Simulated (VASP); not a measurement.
# Nb2CS2 in VASP: settings compared, part 2 of 2

VASP 6.6.1. The steps go on from the part before.

## 3. Work function, BLYP

INCAR

```
SYSTEM = Nb2CS2
PREC = Accurate ; ENCUT = 520
EDIFF = 1E-6 ; ISMEAR = -1
SIGMA = 0.05 ; LREAL = .FALSE.
LASPH = .TRUE. ; NELM = 80
ALGO = Normal ; ISIF = 2
LWAVE = .FALSE. ; LCHARG = .TRUE.
LDIPOL = .TRUE. ; IDIPOL = 3
DIPOL = 0.5 0.5 0.500 ; GGA = B5
ALDAX = 1.0 ; AGGAX = 1.0
AGGAC = 1.0 ; ALDAC = 0.0
LELF = .TRUE. ; LVHAR = .TRUE.
LVACPOTAV = .TRUE.
```

KPOINTS

```
regular mesh
0
G
  7 7 1
  0 0 0
```

POSCAR

```
Nb2CS2
1.0
    3.2739968944      0.0000000000      0.0000000000
   -1.6369984472      2.8353644825      0.0000000000
    0.0000000000      0.0000000000     28.7510946000
S Nb C
4 4 2
Direct
    0.0000000000      0.0000000000      0.2608596335
    0.3333333333      0.6666666667      0.4439053461
    0.6666666666      0.3333333333      0.5560946539
    0.0000000000      0.0000000000      0.7391403665
    0.3333333333      0.6666666667      0.3163638173
    0.0000000000      0.0000000000      0.3884011623
    0.0000000000      0.0000000000      0.6115988377
    0.6666666666      0.3333333333      0.6836361827
    0.6666666667      0.3333333333      0.3523824898
    0.3333333333      0.6666666667      0.6476175102
```

Potentials or basis: VASP PAW PBE potentials, release 64 (S, Nb_sv, C).

Run with:

```
> cat potpaw_PBE.64/S/POTCAR potpaw_PBE.64/Nb_sv/POTCAR potpaw_PBE.64/C/POTCAR > POTCAR
> mpirun -np 1 vasp_std > vasp.out
```

OUTCAR:

```text
SYSTEM = Nb2CS2
   PREC = Accurate
   ENCUT = 520
   EDIFF = 1E-6
   ISMEAR = -1
   LREAL = .FALSE.
   LASPH = .TRUE.
   NELM = 80
   ISIF = 2
   GGA = B5

 ion  position               nearest neighbor table
   1  0.000  0.000  0.261-   5 2.47   5 2.47   5 2.47
   2  0.333  0.667  0.444-   6 2.47   6 2.47   6 2.47
   3  0.667  0.333  0.556-   7 2.47   7 2.47   7 2.47
   4  0.000  0.000  0.739-   8 2.47   8 2.47   8 2.47
   5  0.333  0.667  0.316-   9 2.16   9 2.16   9 2.16   1 2.47   1 2.47   1 2.47   6 2.80   6 2.80
                             6 2.80
   6  0.000  0.000  0.388-   9 2.16   9 2.16   9 2.16   2 2.47   2 2.47   2 2.47   5 2.80   5 2.80
                             5 2.80
   7  0.000  0.000  0.612-  10 2.16  10 2.16  10 2.16   3 2.47   3 2.47   3 2.47   8 2.80   8 2.80
                             8 2.80
   8  0.667  0.333  0.684-  10 2.16  10 2.16  10 2.16   4 2.47   4 2.47   4 2.47   7 2.80   7 2.80
                             7 2.80
   9  0.667  0.333  0.352-   5 2.16   6 2.16   5 2.16   6 2.16   6 2.16   5 2.16
  10  0.333  0.667  0.648-   7 2.16   8 2.16   8 2.16   7 2.16   8 2.16   7 2.16

  LATTYP: Found a hexagonal cell.
 ALAT       =     3.2739968944
 C/A-ratio  =     8.7816499304

  Lattice vectors:

 A1 = (   3.2739968944,   0.0000000000,   0.0000000000)
 A2 = (  -1.6369984472,   2.8353644825,   0.0000000000)
 A3 = (   0.0000000000,   0.0000000000,  28.7510946000)

Analysis of symmetry for initial positions (statically):
=====================================================================
 Subroutine PRICEL returns:
 Original cell was already a primitive cell.

 Routine SETGRP: Setting up the symmetry group for a
 hexagonal supercell.

 Subroutine GETGRP returns: Found 12 space group operations
 (whereof 12 operations were pure point group operations)
 out of a pool of 24 trial point group operations.

The static configuration has the point symmetry D_3d.

Analysis of symmetry for dynamics (positions and initial velocities):
=====================================================================
 Subroutine PRICEL returns:
 Original cell was already a primitive cell.

 Routine SETGRP: Setting up the symmetry group for a
 hexagonal supercell.

 Subroutine GETGRP returns: Found 12 space group operations
 (whereof 12 operations were pure point group operations)
 out of a pool of 24 trial point group operations.

The dynamic configuration has the point symmetry D_3d.

 Subroutine INISYM returns: Found 12 space group operations
 (whereof 12 operations are pure point group operations),
 and found     1 'primitive' translations

----------------------------------------------------------------------------------------

                                     Primitive cell

  volume of cell :     266.8957

  direct lattice vectors                    reciprocal lattice vectors
     3.273996894  0.000000000  0.000000000     0.305437064  0.176344171  0.000000000
    -1.636998447  2.835364483  0.000000000     0.000000000  0.352688343  0.000000000
     0.000000000  0.000000000 28.751094600     0.000000000  0.000000000  0.034781284

  length of vectors
     3.273996894  3.273996894 28.751094600     0.352688343  0.352688343  0.034781284

  position of ions in fractional coordinates (direct lattice)
     0.000000000  0.000000000  0.260859633
     0.333333333  0.666666667  0.443905346
[... 63 lines left out ...]
   ions per type =               4   4   2
   NGX,Y,Z   is equivalent  to a cutoff of  12.19, 12.19, 12.49 a.u.
   NGXF,Y,Z  is equivalent  to a cutoff of  24.37, 24.37, 24.98 a.u.
 SYSTEM =  Nb2CS2
   PREC   = accura    normal or accurate (medium, high low for compatibility)
   ISTART =      0    job   : 0-new  1-cont  2-samecut
   ICHARG =      2    charge: 1-file 2-atom 10-const
   ISPIN  =      1    spin polarized calculation?
   LNONCOLLINEAR =      F non collinear calculations
   LSORBIT =      F    spin-orbit coupling
   LASPH  =      T    aspherical Exc in radial PAW
   ENCUT  =  520.0 eV  38.22 Ry    6.18 a.u.   6.09  6.09 53.46*2*pi/ulx,y,z
   NELM   =     80;   NELMIN=  2; NELMDL= -5     # of ELM steps
   EDIFF  = 0.1E-05   stopping-criterion for ELM
   LREAL  =      F    real-space projection
   EDIFFG = 0.1E-04   stopping-criterion for IOM
   NSW    =      0    number of steps for IOM
   IBRION =     -1    ionic relax: 0-MD 1-quasi-New 2-CG
   NFREE  =      0    steps in history (QN), initial steepest desc. (CG)
   ISIF   =      2    stress and relaxation
   ISYM   =      2    0-nonsym 1-usesym 2-fastsym
   POTIM  = 0.5000    time-step for ionic-motion
   TEBEG  =    0.0;   TEEND  =   0.0 temperature during run
   PSTRESS=    0.0 pullay stress
   NELECT =      84.0000    total number of electrons
   NUPDOWN=      -1.0000    fix difference up-down
   EMIN   =  10.00;   EMAX   =-10.00  energy-range for DOS
   EFERMI =   0.00;   METHOD = LEGACY
   ISMEAR =    -1;   SIGMA  =   0.05  broadening in eV -4-tet -1-fermi 0-gaus
   EFERMI_NEDOS =   21; number of points for ismear=-14 and -15
   IALGO  =     38    algorithm
   IMIX   =      4    mixing-type and parameters
     AMIX     =   0.40;   BMIX     =  1.00
     AMIX_MAG =   1.60;   BMIX_MAG =  1.00
  volume/ion in A,a.u.               =      26.69       180.11
  Fermi-wavevector in a.u.,A,eV,Ry     =   1.113578  2.104358 16.871994  1.240057
  Thomas-Fermi vector in A             =   2.250164
   LORBIT       =      0    0 simple, 1 ext, 2 COOP (PROOUT), +10 PAW based schemes
   GGA     = B5    functional components
   LHFCALC =     F    Hartree Fock is set to
   AEXX    =    0.0000 exact exchange contribution
   IVDW    =     0    specifies the selected vdW correction
   LEPSILON=     F    determine dielectric tensor
   LRPA    =     F    only Hartree local field effects (RPA)
 non-spin polarized calculation
  energy-cutoff  :      520.00
  volume of cell :      266.90
 maximum number of plane-waves:      7244
   NGX = 13   NGY = 13   NGZ =107

 dipolmoment           0.000000      0.000000     -0.000000 electrons x Angstroem

 number of electron      83.9999999 magnetization

 dipolmoment           0.000000      0.000000      0.000000 electrons x Angstroem

 Free energy of the ion-electron system (eV)
  ---------------------------------------------------
  ext. energy  EPLUGINS =         0.00000000
  ---------------------------------------------------
  free energy    TOTEN  =       -74.16653703 eV

  energy without entropy =      -74.15372130  energy(sigma->0) =      -74.16012916

 E-fermi :   2.8064     XC(G=0):  -6.5094

 val. band max:        2.6051715327   @ k =   0.1429   0.1429   0.0000
 cond. band min:       2.8638112243   @ k =   0.2857   0.2857   0.0000
 fundamental gap:      0.2586396916
 Fermi energy:         2.8064193099

 k-point     1 :       0.0000    0.0000    0.0000
  band No.  band energies     occupation
      1     -52.4185      2.00000
      2     -52.4185      2.00000
      3     -52.2035      2.00000
      4     -52.2035      2.00000
      5     -29.0592      2.00000
      6     -29.0592      2.00000
[... 413 lines left out ...]
     49       5.8244      0.00000
     50       5.8719      0.00000

------------------------ aborting loop because EDIFF is reached ----------------------------------------

  FORCE on cell =-STRESS in cart. coord.  units (eV):
  Direction    XX          YY          ZZ          XY          YZ          ZX
  --------------------------------------------------------------------------------------
  -------------------------------------------------------------------------------------
  Total       20.1673812     20.1673812     31.8266728      0.0000000      0.0000000      0.0000000
  in kB      121.0649836    121.0649836    191.0558234      0.0000000      0.0000000      0.0000000
  external PRESSURE =     144.3952635 kB  Pullay stress =       0.0000000 kB

 VOLUME and BASIS-vectors are now :
 -----------------------------------------------------------------------------
  energy-cutoff  :      520.00
  volume of cell :      266.90
      direct lattice vectors                 reciprocal lattice vectors
     3.273996894  0.000000000  0.000000000     0.305437064  0.176344171  0.000000000
    -1.636998447  2.835364483  0.000000000     0.000000000  0.352688343  0.000000000
     0.000000000  0.000000000 28.751094600     0.000000000  0.000000000  0.034781284

 POSITION                                       TOTAL-FORCE (eV/Angst)
 -----------------------------------------------------------------------------------
      0.00000      0.00000      7.50000         0.000000      0.000000     -1.482690
     -0.00000      1.89024     12.76276        -0.000000      0.000000      1.316265
      1.63700      0.94512     15.98833         0.000000     -0.000000     -1.316265
      0.00000      0.00000     21.25109        -0.000000     -0.000000      1.482690
     -0.00000      1.89024      9.09581         0.000000      0.000000     -3.794215
      0.00000      0.00000     11.16696         0.000000     -0.000000      3.810648
      0.00000      0.00000     17.58414        -0.000000      0.000000     -3.810648
      1.63700      0.94512     19.65529        -0.000000      0.000000      3.794215
      1.63700      0.94512     10.13138         0.000000      0.000000     -0.020119
     -0.00000      1.89024     18.61971         0.000000     -0.000000      0.020119
 -----------------------------------------------------------------------------------
    total drift:                                0.000001      0.000000     -0.000000

  FREE ENERGIE OF THE ION-ELECTRON SYSTEM (eV)
  ---------------------------------------------------
  free  energy   TOTEN  =       -74.1665370312 eV

  energy  without entropy=      -74.1537212985  energy(sigma->0) =      -74.16012916

 vacuum level on the upper side and lower side of the slab         8.449         8.449
```

Run time: 4.3 min. Hardware: 1 thread of AMD EPYC 9R45 (Zen 5), shared host; peak memory 0.34 GiB.

Results:

| Quantity | Value |
| --- | --- |
| Free energy | -74.1665 eV |
| Largest force | 3.811 eV/Å |
| Band gap on the k mesh | none (metal or under the smearing width) |
| Work function of the upper face | 5.64 eV |
| Work function of the lower face | 5.64 eV |

Forces in eV/Å, atoms in the order of the input:
```
S    0.000  0.000 -1.483
S    0.000  0.000  1.316
S    0.000  0.000 -1.316
S    0.000  0.000  1.483
Nb   0.000  0.000 -3.794
Nb   0.000  0.000  3.811
Nb   0.000  0.000 -3.811
Nb   0.000  0.000  3.794
C    0.000  0.000 -0.020
C    0.000  0.000  0.020
```

Levels at points of the mesh, in eV from the Fermi level:
```csv
k point,band 40,band 41,band 42,band 43,band 44,band 45
"(0.00, 0.00, 0.00)",-1.18,0.09,0.09,0.12,0.12,0.72
```

Caveat: the PAW data sets were made with another functional, which shifts forces and pressure a little.

## 4. Work function, PW91

Changes to INCAR since step 3:

```diff
@@ -8,5 +8,3 @@
 LDIPOL = .TRUE. ; IDIPOL = 3
-DIPOL = 0.5 0.5 0.500 ; GGA = B5
-ALDAX = 1.0 ; AGGAX = 1.0
-AGGAC = 1.0 ; ALDAC = 0.0
+DIPOL = 0.5 0.5 0.500 ; GGA = 91
 LELF = .TRUE. ; LVHAR = .TRUE.
```

KPOINTS is that of step 3.

POSCAR is that of step 3.

Potentials or basis: VASP PAW PBE potentials, release 64 (S, Nb_sv, C).

Run with:

```
> cat potpaw_PBE.64/S/POTCAR potpaw_PBE.64/Nb_sv/POTCAR potpaw_PBE.64/C/POTCAR > POTCAR
> mpirun -np 1 vasp_std > vasp.out
```

OUTCAR:

```text
SYSTEM = Nb2CS2
   PREC = Accurate
   ENCUT = 520
   EDIFF = 1E-6
   ISMEAR = -1
   LREAL = .FALSE.
   LASPH = .TRUE.
   NELM = 80
   ISIF = 2
   GGA = 91

 ion  position               nearest neighbor table
   1  0.000  0.000  0.261-   5 2.47   5 2.47   5 2.47
   2  0.333  0.667  0.444-   6 2.47   6 2.47   6 2.47
   3  0.667  0.333  0.556-   7 2.47   7 2.47   7 2.47
   4  0.000  0.000  0.739-   8 2.47   8 2.47   8 2.47
   5  0.333  0.667  0.316-   9 2.16   9 2.16   9 2.16   1 2.47   1 2.47   1 2.47   6 2.80   6 2.80
                             6 2.80
   6  0.000  0.000  0.388-   9 2.16   9 2.16   9 2.16   2 2.47   2 2.47   2 2.47   5 2.80   5 2.80
                             5 2.80
   7  0.000  0.000  0.612-  10 2.16  10 2.16  10 2.16   3 2.47   3 2.47   3 2.47   8 2.80   8 2.80
[... 636 lines left out ...]
  energy-cutoff  :      520.00
  volume of cell :      266.90
      direct lattice vectors                 reciprocal lattice vectors
     3.273996894  0.000000000  0.000000000     0.305437064  0.176344171  0.000000000
    -1.636998447  2.835364483  0.000000000     0.000000000  0.352688343  0.000000000
     0.000000000  0.000000000 28.751094600     0.000000000  0.000000000  0.034781284

 POSITION                                       TOTAL-FORCE (eV/Angst)
 -----------------------------------------------------------------------------------
      0.00000      0.00000      7.50000         0.000000      0.000000     -1.064246
     -0.00000      1.89024     12.76276         0.000000     -0.000000      0.986557
      1.63700      0.94512     15.98833        -0.000000      0.000000     -0.986557
      0.00000      0.00000     21.25109        -0.000000     -0.000000      1.064246
     -0.00000      1.89024      9.09581        -0.000000      0.000000     -3.591411
      0.00000      0.00000     11.16696        -0.000000     -0.000000      3.607869
      0.00000      0.00000     17.58414        -0.000000      0.000000     -3.607869
      1.63700      0.94512     19.65529         0.000000     -0.000000      3.591411
      1.63700      0.94512     10.13138         0.000000     -0.000000     -0.019241
     -0.00000      1.89024     18.61971        -0.000000      0.000000      0.019241
 -----------------------------------------------------------------------------------
    total drift:                                0.000001      0.000000     -0.000000

  FREE ENERGIE OF THE ION-ELECTRON SYSTEM (eV)
  ---------------------------------------------------
  free  energy   TOTEN  =       -83.5116680516 eV

  energy  without entropy=      -83.4992618077  energy(sigma->0) =      -83.50546493

 vacuum level on the upper side and lower side of the slab         8.338         8.338
```

OSZICAR:

```text
N       E                     dE             d eps       ncg     rms          rms(c)
DAV:   1     0.928856234066E+03    0.92886E+03   -0.44455E+04   904   0.156E+03
DAV:   2    -0.464780651299E+01   -0.93350E+03   -0.91502E+03  1078   0.567E+02
DAV:   3    -0.868785812166E+02   -0.82231E+02   -0.81068E+02  1184   0.137E+02
[... 17 lines left out ...]
DAV:  21    -0.835115882441E+02   -0.33408E-04   -0.13762E-06   712   0.525E-03    0.149E-03
DAV:  22    -0.835116340857E+02   -0.45842E-04   -0.18348E-06   696   0.465E-03    0.107E-03
DAV:  23    -0.835116610204E+02   -0.26935E-04   -0.25626E-06   744   0.369E-03    0.740E-04
DAV:  24    -0.835116674968E+02   -0.64764E-05   -0.66238E-07   696   0.246E-03    0.399E-04
DAV:  25    -0.835116680516E+02   -0.55489E-06   -0.15681E-07   600   0.179E-03
   1 F= -.83511668E+02 E0= -.83505465E+02  d E =-.124062E-01
```

It took 2.4 min on 1 thread of AMD EPYC 9R45 (Zen 5), shared host; peak memory 0.35 GiB.

Results:

```
Free energy                     : -83.5117 eV
Largest force                   : 3.608 eV/Å
Band gap on the k mesh          : none (metal or under the smearing width)
Work function of the upper face : 5.91 eV
Work function of the lower face : 5.91 eV
```

Forces in eV/Å, atoms in the order of the input:
```
S    0.000  0.000 -1.064
S    0.000  0.000  0.987
S    0.000  0.000 -0.987
S    0.000  0.000  1.064
Nb   0.000  0.000 -3.591
Nb   0.000  0.000  3.608
Nb   0.000  0.000 -3.608
Nb   0.000  0.000  3.591
C    0.000  0.000 -0.019
C    0.000  0.000  0.019
```

Caveat: the PAW data sets were made with another functional, which shifts forces and pressure a little.

## 5. Overview

| level | gap on the mesh (eV) | largest force (eV/Å) | work function (eV) |
| --- | --- | --- | --- |
| revPBE | none | 3.62 | 5.75 |
| BLYP | none | 3.81 | 5.64 |
| PW91 | none | 3.61 | 5.91 |

Alike in all rows: task work function; potentials or basis VASP PAW PBE potentials, release 64 (S, Nb_sv, C); no spin polarisation; cell as given; k mesh 7 × 7 × 1; cutoff (eV) 520; smearing fermi-dirac 0.05 eV.

Every run on the cell as given and a fine mesh finds a metal.

Caveats: the PAW data sets were made with another functional, which shifts forces and pressure a little.

Absolute energies hang on the potentials; compare differences alone.
